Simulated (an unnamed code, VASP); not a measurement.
## Cross-check of Ti2Sn between VASP and the unnamed code

Aim: how closely do two programs agree when they are given the same cell, functional and k mesh? The two relaxations start from unlike cells of this crystal (the structure described is the unnamed code's start), so only their ends are compared.

Program: the unnamed code. Level of theory: plane waves, with VASP 6.6.1 beside it; BLYP with D3(BJ). Results are calculated unless marked as measured.

## (1) The starting structure

It takes space group P6_3/mmc (No. 194, hexagonal). Conventional cell: a = 4.653 Å, b = 4.653 Å, c = 5.700 Å, α = 90.00°, β = 90.00°, γ = 120.00°. Nearest to Ti lie 5 Sn at 2.69 to 2.85 Å and 6 Ti at 3.04 Å. Nearest to Ti lie 8 Ti at 2.85 to 3.04 Å and 6 Sn at 3.04 Å. Sn has 11 Ti at 2.69 to 3.04 Å nearest. Farther neighbours are not listed.

## (2) the unnamed code: relaxation of cell and atoms, BLYP with D3(BJ)

The unnamed code runs on its default PAW (the set named soft_2) files.

The relaxed volume is the usual yardstick between codes: in a stiff, nearly cubic crystal its relative difference is about their pressure difference at one cell divided by the bulk modulus.

Input file input.yaml:

```yaml
crystal:
  lattice:
    - [4.653, 0.0, 0.0]
    - [-2.3265, 4.0296162038, 0.0]
    - [0.0, 0.0, 5.7]
  atoms:
    - { symbol: Ti, position: [0.3333333333, 0.6666666667, 0.75] }
    - { symbol: Ti, position: [0.6666666667, 0.3333333333, 0.25] }
    - { symbol: Ti, position: [0.0, 0.0, 0.0] }
    - { symbol: Ti, position: [0.0, 0.0, 0.5] }
    - { symbol: Sn, position: [0.3333333333, 0.6666666667, 0.25] }
    - { symbol: Sn, position: [0.6666666667, 0.3333333333, 0.75] }
kpoints:
  mp_grid: { grid: [9, 9, 6] }
hamiltonian:
  xc: blyp
  dispersion: d3bj
scf:
  occupations: { method: gaussian, width: 0.01 }
output:
  forces: true
  stress: true
  eigenvalues: true
relax:
  adjacent_minimum: "off"
  f_tol: 0.005
  max_steps: 60
  cell: { stress_tol: 0.03 }
```

Command:

```sh
> dft run input.yaml --threads 8 --pin off --max-ram 16384MiB --backend cpu --events-out ev --progress --plain --runs-dir out
```

Numbers of over 12 decimals in the logs are rounded to 6 here.

The program printed:

```text
Engine: dft, x86_64-unknown-linux-gnu
Pseudopotentials: kind: paw
Pseudopotential: Ti, paw, valence charge 12, recommended cutoff 420 eV (normal), Ti.paw
Pseudopotential: Sn, paw, valence charge 14, recommended cutoff 420 eV (normal), Sn.paw
Functional definition: BLYP
  parameter beta = 0.0042
  parameter a = 0.04918
  parameter b = 0.132
  parameter c = 0.2533
  parameter d = 0.349
  exchange = b88_x(beta = beta)
  correlation = lyp_c(a = a, b = b, c = c, d = d)
Crystal: 6 atoms, lattice volume = 106.874 Å³
Basis set: ecut = 420 eV, 2125 PW (Γ), exchange–correlation on 64×64×80 points (8 copies of the dense FFT grid, shifted against one another)
Bands: 46, of which v1, the nominal top of the filled ones, is band 38 counted from 1 (37 counted from 0)
Symmetry: 24 space group operations
Space group: P63/mmc (ITA 194), of the structure as read, at distance tolerance 4.7e-5 Å
k-points: 48 of 486
Non-local potential: Ti, projectors of the file, l = 0: 3, l = 1: 2, l = 2: 3, l = 3: 1
Non-local potential: Sn, projectors of the file, l = 0: 2, l = 1: 2, l = 2: 2, l = 3: 2
PAW form: soft (Blöchl's): semilocal exchange-correlation on the pseudo side does not see the compensation charge
PAW frozen core: Ti, regenerated for the run's functional, and the local potential with it (the file was generated under x = pbe(κ = 0.804, μ = 0.219515), c = pbe(β = 0.066725))
PAW frozen core: Sn, regenerated for the run's functional, and the local potential with it (the file was generated under x = pbe(κ = 0.804, μ = 0.219515), c = pbe(β = 0.066725))
PAW one-centre angular grid: Ti, 590 points (default); XC on 64 Gauss nodes
PAW one-centre angular grid: Sn, 590 points (default); XC on 64 Gauss nodes
Initial density: superposition of atomic densities (neutral atoms: chi_scale 0, normalization atom), corrected by the library's trained network
Initial wavefunctions: pseudopotential atomic-orbital guess
Functional: x = b88, c = lyp
SCF iter   1: F=—  HF=-22114.099150 eV  |F-HF|=—  |Δ(HF+E_count)|=         —  Δρ=1.29e-2  dr2=1.83e-1  ethr=1.77e-3  ⟨swp⟩=7.0  Hψ=9147  notcnv=0
preconditioner: auto → Resta (q_TF=auto, 2.578 Å⁻¹)  ε∞=4.8  [insulator: Δε(μ)=0.122 eV  Ē_g=12.291 eV  σ=0.010 eV  W_gap=1.00  n_scr=22 (ndim 8)  ℏωp=23.8 eV  f_vac=0.000  D(μ)=0.00/eV (n_scr^D=0)  ε∞_Penn≈4.8]
SCF iter   2: F=—  HF=-22114.064009 eV  |F-HF|=—  |Δ(HF+E_count)|=   3.51e-2  Δρ=4.79e-3  dr2=2.07e-2  ethr=2.41e-4  ⟨swp⟩=3.3  Hψ=3809  notcnv=0  defer=156
SCF iter   3: F=—  HF=-22114.062929 eV  |F-HF|=—  |Δ(HF+E_count)|=   1.08e-3  Δρ=2.15e-3  dr2=4.07e-3  ethr=2.72e-5  ⟨swp⟩=2.1  Hψ=2431  notcnv=0  defer=156
SCF iter   4: F=—  HF=-22114.063096 eV  |F-HF|=—  |Δ(HF+E_count)|=   1.66e-4  Δρ=2.96e-4  dr2=8.16e-5  ethr=5.36e-6  ⟨swp⟩=2.0  Hψ=2857  notcnv=0  defer=156
SCF iter   5: F=—  HF=-22114.063168 eV  |F-HF|=—  |Δ(HF+E_count)|=   7.28e-5  Δρ=7.51e-5  dr2=3.86e-6  ethr=1.07e-7  ⟨swp⟩=2.1  Hψ=2797  notcnv=0  defer=156
SCF iter   6: F=—  HF=-22114.063172 eV  |F-HF|=—  |Δ(HF+E_count)|=   3.91e-6  Δρ=1.82e-5  dr2=3.66e-7  ethr=5.08e-9  ⟨swp⟩=2.0  Hψ=2628  notcnv=0  defer=156
SCF iter   7: F=-22114.063172 eV  HF=-22114.063172 eV  |F-HF|=4.45e-9  |Δ(HF+E_count)|=   1.40e-7  Δρ=4.20e-6  dr2=1.45e-8  ethr=1.32e-10  ⟨swp⟩=10.9  Hψ=9101  notcnv=0
SCF 1 converged in 7 iterations: F = -22114.063172 eV  dr2 = 1.45e-8
  greatest PAW one-centre occupation: 0.999 electrons in one spin orbital (limit 2), on the Ti atom at site 3 (counted from 0), in its partial waves of l = 0
relax step   1: F+E_penalty+E_count = -22114.06317240 eV  Δ(F+E_penalty+E_count) = +0.000e0 eV  max|allowed force component| = 3.701e-17 eV/Å  Δτ_max = 0.0000 Å  P = -4.352 GPa  Ω = 106.874 Å³  (7 SCF iters, dr2 threshold 1.00e-7 eV, accepted)
[...]
relax step   4: F+E_penalty+E_count = -22114.18399965 eV  Δ(F+E_penalty+E_count) = -6.365e-4 eV  max|allowed force component| = 5.628e-17 eV/Å  Δτ_max = 0.0000 Å  P = -0.020 GPa  Ω = 102.788 Å³  energy of the carried Pulay correction = +1.117e-3 eV  (6 SCF iters, dr2 threshold 6.00e-7 eV, accepted)
[...]
relax step   5: F+E_penalty+E_count = -22114.18400588 eV  Δ(F+E_penalty+E_count) = -6.228e-6 eV  max|allowed force component| = 5.628e-17 eV/Å  Δτ_max = 0.0000 Å  P = +0.000 GPa  Ω = 102.772 Å³  energy of the carried Pulay correction = +1.121e-3 eV  (6 SCF iters, dr2 threshold 3.82e-9 eV, accepted)
[...]
relax step   6: F+E_penalty+E_count = -22114.18304306 eV  Δ(F+E_penalty+E_count) = +9.628e-4 eV  max|allowed force component| = 3.701e-17 eV/Å  Δτ_max = 0.0000 Å  P = -0.003 GPa  Ω = 102.772 Å³  stress off target by 9.97e-3 GPa  SCF on the basis re-selected at this cell (its energy is not comparable with the rows above)  (6 SCF iters)
basis re-selected at this cell: Δ(F+E_penalty+E_count) = +9.628e-4 eV, ΔP = -0.003 GPa vs the last step (what re-selecting the basis moved, of the pressure what is left beyond the Pulay correction that the steps carried, after the strain that the cell walked since its last selection, with what the two solves' SCF thresholds leave and, on support functions, any second-order correction that the steps lacked; it is no m [...]
SCF converged after 6 iterations
Free energy (F): -22114.183043 eV
Harris-Foulkes:  -22114.183043 eV  (|F-HF|=7.28e-12)
Internal energy: -22114.183043 eV  (E = F + TS)
E sigma→0 (E₀):  -22114.183043 eV
Fermi energy:    15.768466 eV
--- Per-component energies (eV) ---
  E_band       = -540.965346
  E_kinetic    = 1485.488468
  E_local      = -4272.802224  (includes V_loc(G=0)·N_el)
  E_nonlocal   = -26.552620
  E_hartree    = 2173.164332
  E_xc         = -1147.589958
  E_vxc        = -674.544579  (∫ρ·V_xc dr)
  E_paw        = -12542.248771  (= ΣΔE_a)
  E_vpaw       = -1398.883452  (= ΣTr[D̂ρ^β])
  E_aug_tail   = 0.000459  (compensation charges beyond the density's cutoff)
  E_ewald      = -7774.768439
  E_disp       = -8.689474  (pairwise vdW)
  E_core_change = -0.184817  (= ΣΔE_core)
  E_smearing   = -0.000000  (= −TS)
  E_closure    = 0.000000  (closes the sum)
  Σ components = -22114.183043   (vs F -22114.183043, Δ=0.00e0)
--- Forces (eV/Å), atoms counted from 1 ---
  atom   1  Ti     0.00000000    -0.00000000     0.00000000
  atom   2  Ti    -0.00000000     0.00000000     0.00000000
  atom   3  Ti    -0.00000000    -0.00000000    -0.00000000
  atom   4  Ti     0.00000000    -0.00000000     0.00000000
  atom   5  Sn     0.00000000    -0.00000000     0.00000000
  atom   6  Sn    -0.00000000     0.00000000     0.00000000
  max |Σ_I F_I| component: 4.63e-18 eV/Å
--- Stress (GPa, compression-positive) ---
        0.000031      -0.000000       0.000000
        0.000000       0.000031       0.000000
        0.000000       0.000000      -0.009973
  P = ⅓ Tr σ = -0.0033 GPa (-0.033 kbar)
--- Band table (eV; the first three rows and the last of 48) ---
  k-point 0: bands = [... 34 lower, 14.6177, 14.6177, 14.8426, 14.8426, 16.7546, 16.7546, 17.0136, 17.5629, ... 4 higher]
  k-point 1: bands = [... 34 lower, 14.8444, 14.8444, 14.8861, 14.8861, 16.4501, 16.8679, 16.8679, 17.6265, ... 4 higher]
  k-point 2: bands = [... 34 lower, 14.9985, 14.9985, 15.0787, 15.0787, 16.0147, 17.1724, 17.1724, 17.3180, ... 4 higher]
  k-point 47: bands = [... 34 lower, 15.4321, 15.4321, 15.4966, 15.4966, 15.9203, 15.9203, 16.5285, 16.5285, ... 4 higher]
--- Relaxed structure (5 steps of the walk, 5 accepted, 1 SCFs on fresh bases) ---
  F+E_penalty+E_count = -22114.18304306 eV   max|allowed force component| = 3.701e-17 eV/Å   (the final SCF, on the basis selected at the relaxed cell)
  cell:  # Å, volume = 102.7715 Å³
    - [4.647380, 0, 0.0]
    - [-2.323690, 4.024749, 0.0]
    - [0.0, 0.0, 5.494470]
  atoms:
    - { symbol: Ti, position: [0.333333, 0.666667, 0.750000] }
    - { symbol: Ti, position: [0.666667, 0.333333, 0.25] }
    - { symbol: Ti, position: [0, 0, 0] }
    - { symbol: Ti, position: [0, 0, 0.5] }
    - { symbol: Sn, position: [0.333333, 0.666667, 0.25] }
    - { symbol: Sn, position: [0.666667, 0.333333, 0.750000] }
```

Run time: 17 s. Hardware: 8 threads of Intel Xeon Platinum 8259CL at 2.50GHz (Skylake/Cascade Lake), shared host; peak memory 0.77 GiB.

The column dr2 measures how far the density is from self-consistency, as an energy; F and HF (Harris–Foulkes) agree once it is small.

## (3) VASP: relaxation of cell and atoms, BLYP with D3(BJ)

Its own start cell and the same functional (in two slightly different forms), mesh and smearing now go to VASP, with its own data sets.

Lines of VASP's logs that name or quote its potential files are left out.

Input file INCAR:

```
SYSTEM = Ti2Sn
PREC = Accurate
ENCUT = 500
EDIFF = 1E-07
NELM = 120
ISMEAR = 0
SIGMA = 0.01
LREAL = .FALSE.
ALGO = Normal
GGA = B5
ALDAX = 1
AGGAX = 1
AGGAC = 1
ALDAC = 0
IVDW = 12
VDW_S6 = 1
VDW_S8 = 2.6996
VDW_A1 = 0.4298
VDW_A2 = 4.2359
NBANDS = 47
LASPH = .TRUE.
LORBIT = 11
LWAVE = .FALSE.
LCHARG = .FALSE.
ISIF = 3
IBRION = 2
NSW = 80
EDIFFG = -0.005
GGA_COMPAT = .FALSE.
NELMIN = 4
EFERMI = MIDGAP
KPAR = 2
```

Input file POSCAR:

```
Ti2Sn
1.0
    4.6498358815      0.0000000000      0.0000000000
   -2.3249179407      4.0268757934      0.0000000000
    0.0000000000      0.0000000000      5.4980503610
Ti Sn
4 2
Direct
    0.3333333747      0.6666667494      0.7500000000
    0.6666666253      0.3333332506      0.2500000000
    0.0000000000      0.0000000000      0.0000000000
    0.0000000000      0.0000000000      0.5000000000
    0.3333333747      0.6666667494      0.2500000000
    0.6666666253      0.3333332506      0.7500000000
```

Input file KPOINTS:

```
Automatic mesh
0
Gamma
9 9 6
0 0 0
```

The projector-augmented-wave data sets are Ti_sv and Sn_d (PBE family, release 64).

Command:

```sh
> mpirun -np 2 vasp_std
```

The program printed:

```text
[banner, memory and clock lines left out]
running    2 mpi-ranks, on    1 nodes
 distrk:  each k-point on    1 cores,    2 groups
 distr:  one band on    1 cores,    1 groups

 POSCAR found type information on POSCAR TiSn
 POSCAR found :  2 types and       6 ions
|                                                                             |
|               ----> ADVICE to this user running VASP <----                  |
|                                                                             |
|     You enforced a specific xc type in the INCAR file but a different       |
|     [... a line on the potential file left out ...]
|     I HOPE YOU KNOW WHAT YOU ARE DOING!                                     |
|                                                                             |

 LDA part: xc-table for (Slater(with rela. corr.)+VWN5), standard interpolation
 POSCAR, INCAR and KPOINTS ok, starting setup
 FFT: planning ... GRIDC
 FFT: planning ... GRID_SOFT
 FFT: planning ... GRID
 WAVECAR not read
 entering main loop
       N       E                     dE             d eps       ncg     rms          rms(c)
DAV:   1     0.987987513308E+03    0.98799E+03   -0.36601E+04  4519   0.235E+03
DAV:   2     0.112564488626E+03   -0.87542E+03   -0.86007E+03  4512   0.662E+02
DAV:   3    -0.210229158590E+02   -0.13359E+03   -0.12950E+03  5796   0.225E+02
DAV:   4    -0.371821593797E+02   -0.16159E+02   -0.15886E+02  6800   0.668E+01
DAV:   5    -0.381268071705E+02   -0.94465E+00   -0.94278E+00  6872   0.141E+01    0.185E+01
DAV:   6    -0.341878311691E+02    0.39390E+01   -0.23876E+01  6062   0.288E+01    0.465E+00
DAV:   7    -0.342999533071E+02   -0.11212E+00   -0.28495E+00  6513   0.120E+01    0.452E+00
DAV:   8    -0.341562740459E+02    0.14368E+00   -0.13817E+00  6155   0.675E+00    0.278E+00
DAV:   9    -0.341496771663E+02    0.65969E-02   -0.24463E-01  6444   0.379E+00    0.489E-01
DAV:  10    -0.341510118239E+02   -0.13347E-02   -0.37940E-02  6018   0.158E+00    0.311E-01
DAV:  11    -0.341519928663E+02   -0.98104E-03   -0.76733E-03  6668   0.595E-01    0.454E-02
DAV:  12    -0.341519626067E+02    0.30260E-04   -0.40442E-04  6251   0.147E-01    0.397E-02
DAV:  13    -0.341519463361E+02    0.16271E-04   -0.67447E-05  6474   0.636E-02    0.481E-03
DAV:  14    -0.341519467304E+02   -0.39432E-06   -0.38567E-06  6794   0.136E-02    0.285E-03
DAV:  15    -0.341519467105E+02    0.19863E-07   -0.37282E-07  4768   0.494E-03
   1 F= -.42824781E+02 E0= -.42824781E+02  d E =-.428248E+02
 curvature:   0.00 expect dE= 0.000E+00 dE for cont linesearch  0.000E+00
 trial: gam= 0.00000 g(F)=  0.885E-40 g(S)=  0.995E-05 ort = 0.000E+00 (trialstep = 0.100E+01)
 search vector abs. value=  0.995E-05
 bond charge predicted
       N       E                     dE             d eps       ncg     rms          rms(c)
DAV:   1    -0.341506295176E+02    0.13172E-02   -0.22772E-03  5299   0.407E-01    0.522E-02
DAV:   2    -0.341505903303E+02    0.39187E-04   -0.21864E-04  5739   0.129E-01    0.310E-02
DAV:   3    -0.341505905094E+02   -0.17904E-06   -0.18581E-04  6484   0.117E-01    0.378E-02
DAV:   4    -0.341505689750E+02    0.21534E-04   -0.11914E-04  6577   0.847E-02    0.619E-03
DAV:   5    -0.341505695758E+02   -0.60079E-06   -0.80689E-06  6183   0.211E-02    0.315E-03
DAV:   6    -0.341505697810E+02   -0.20519E-06   -0.67927E-07  5704   0.682E-03    0.166E-03
DAV:   7    -0.341505698202E+02   -0.39223E-07   -0.16166E-07  3719   0.330E-03
   2 F= -.42824782E+02 E0= -.42824782E+02  d E =-.138053E-05
 trial-energy change:   -0.000001  1 .order   -0.000003   -0.000010    0.000003
 step:   0.5309(harm=  0.7539)  dis= 0.00000  next Energy=   -42.824783 (dE=-0.235E-05)
 reached required accuracy - stopping structural energy minimisation
```

(Part 1 of 2 ends here.)

[Lines on the potential files, build, host, timing and source positions are cut from VASP's logs without a mark.]

[Logs are printed without paths, hosts, clocks, repeated set-up lines and the standing remarks that a program may print on its own settings, such as how far it seeks lower states.]

[Hosts, paths, dates, database ids (printed as entryN), source tags and the programs' standing remarks are cut or masked in the printed files.]

[VASP runs that did not converge can be left out without a line of their own.]
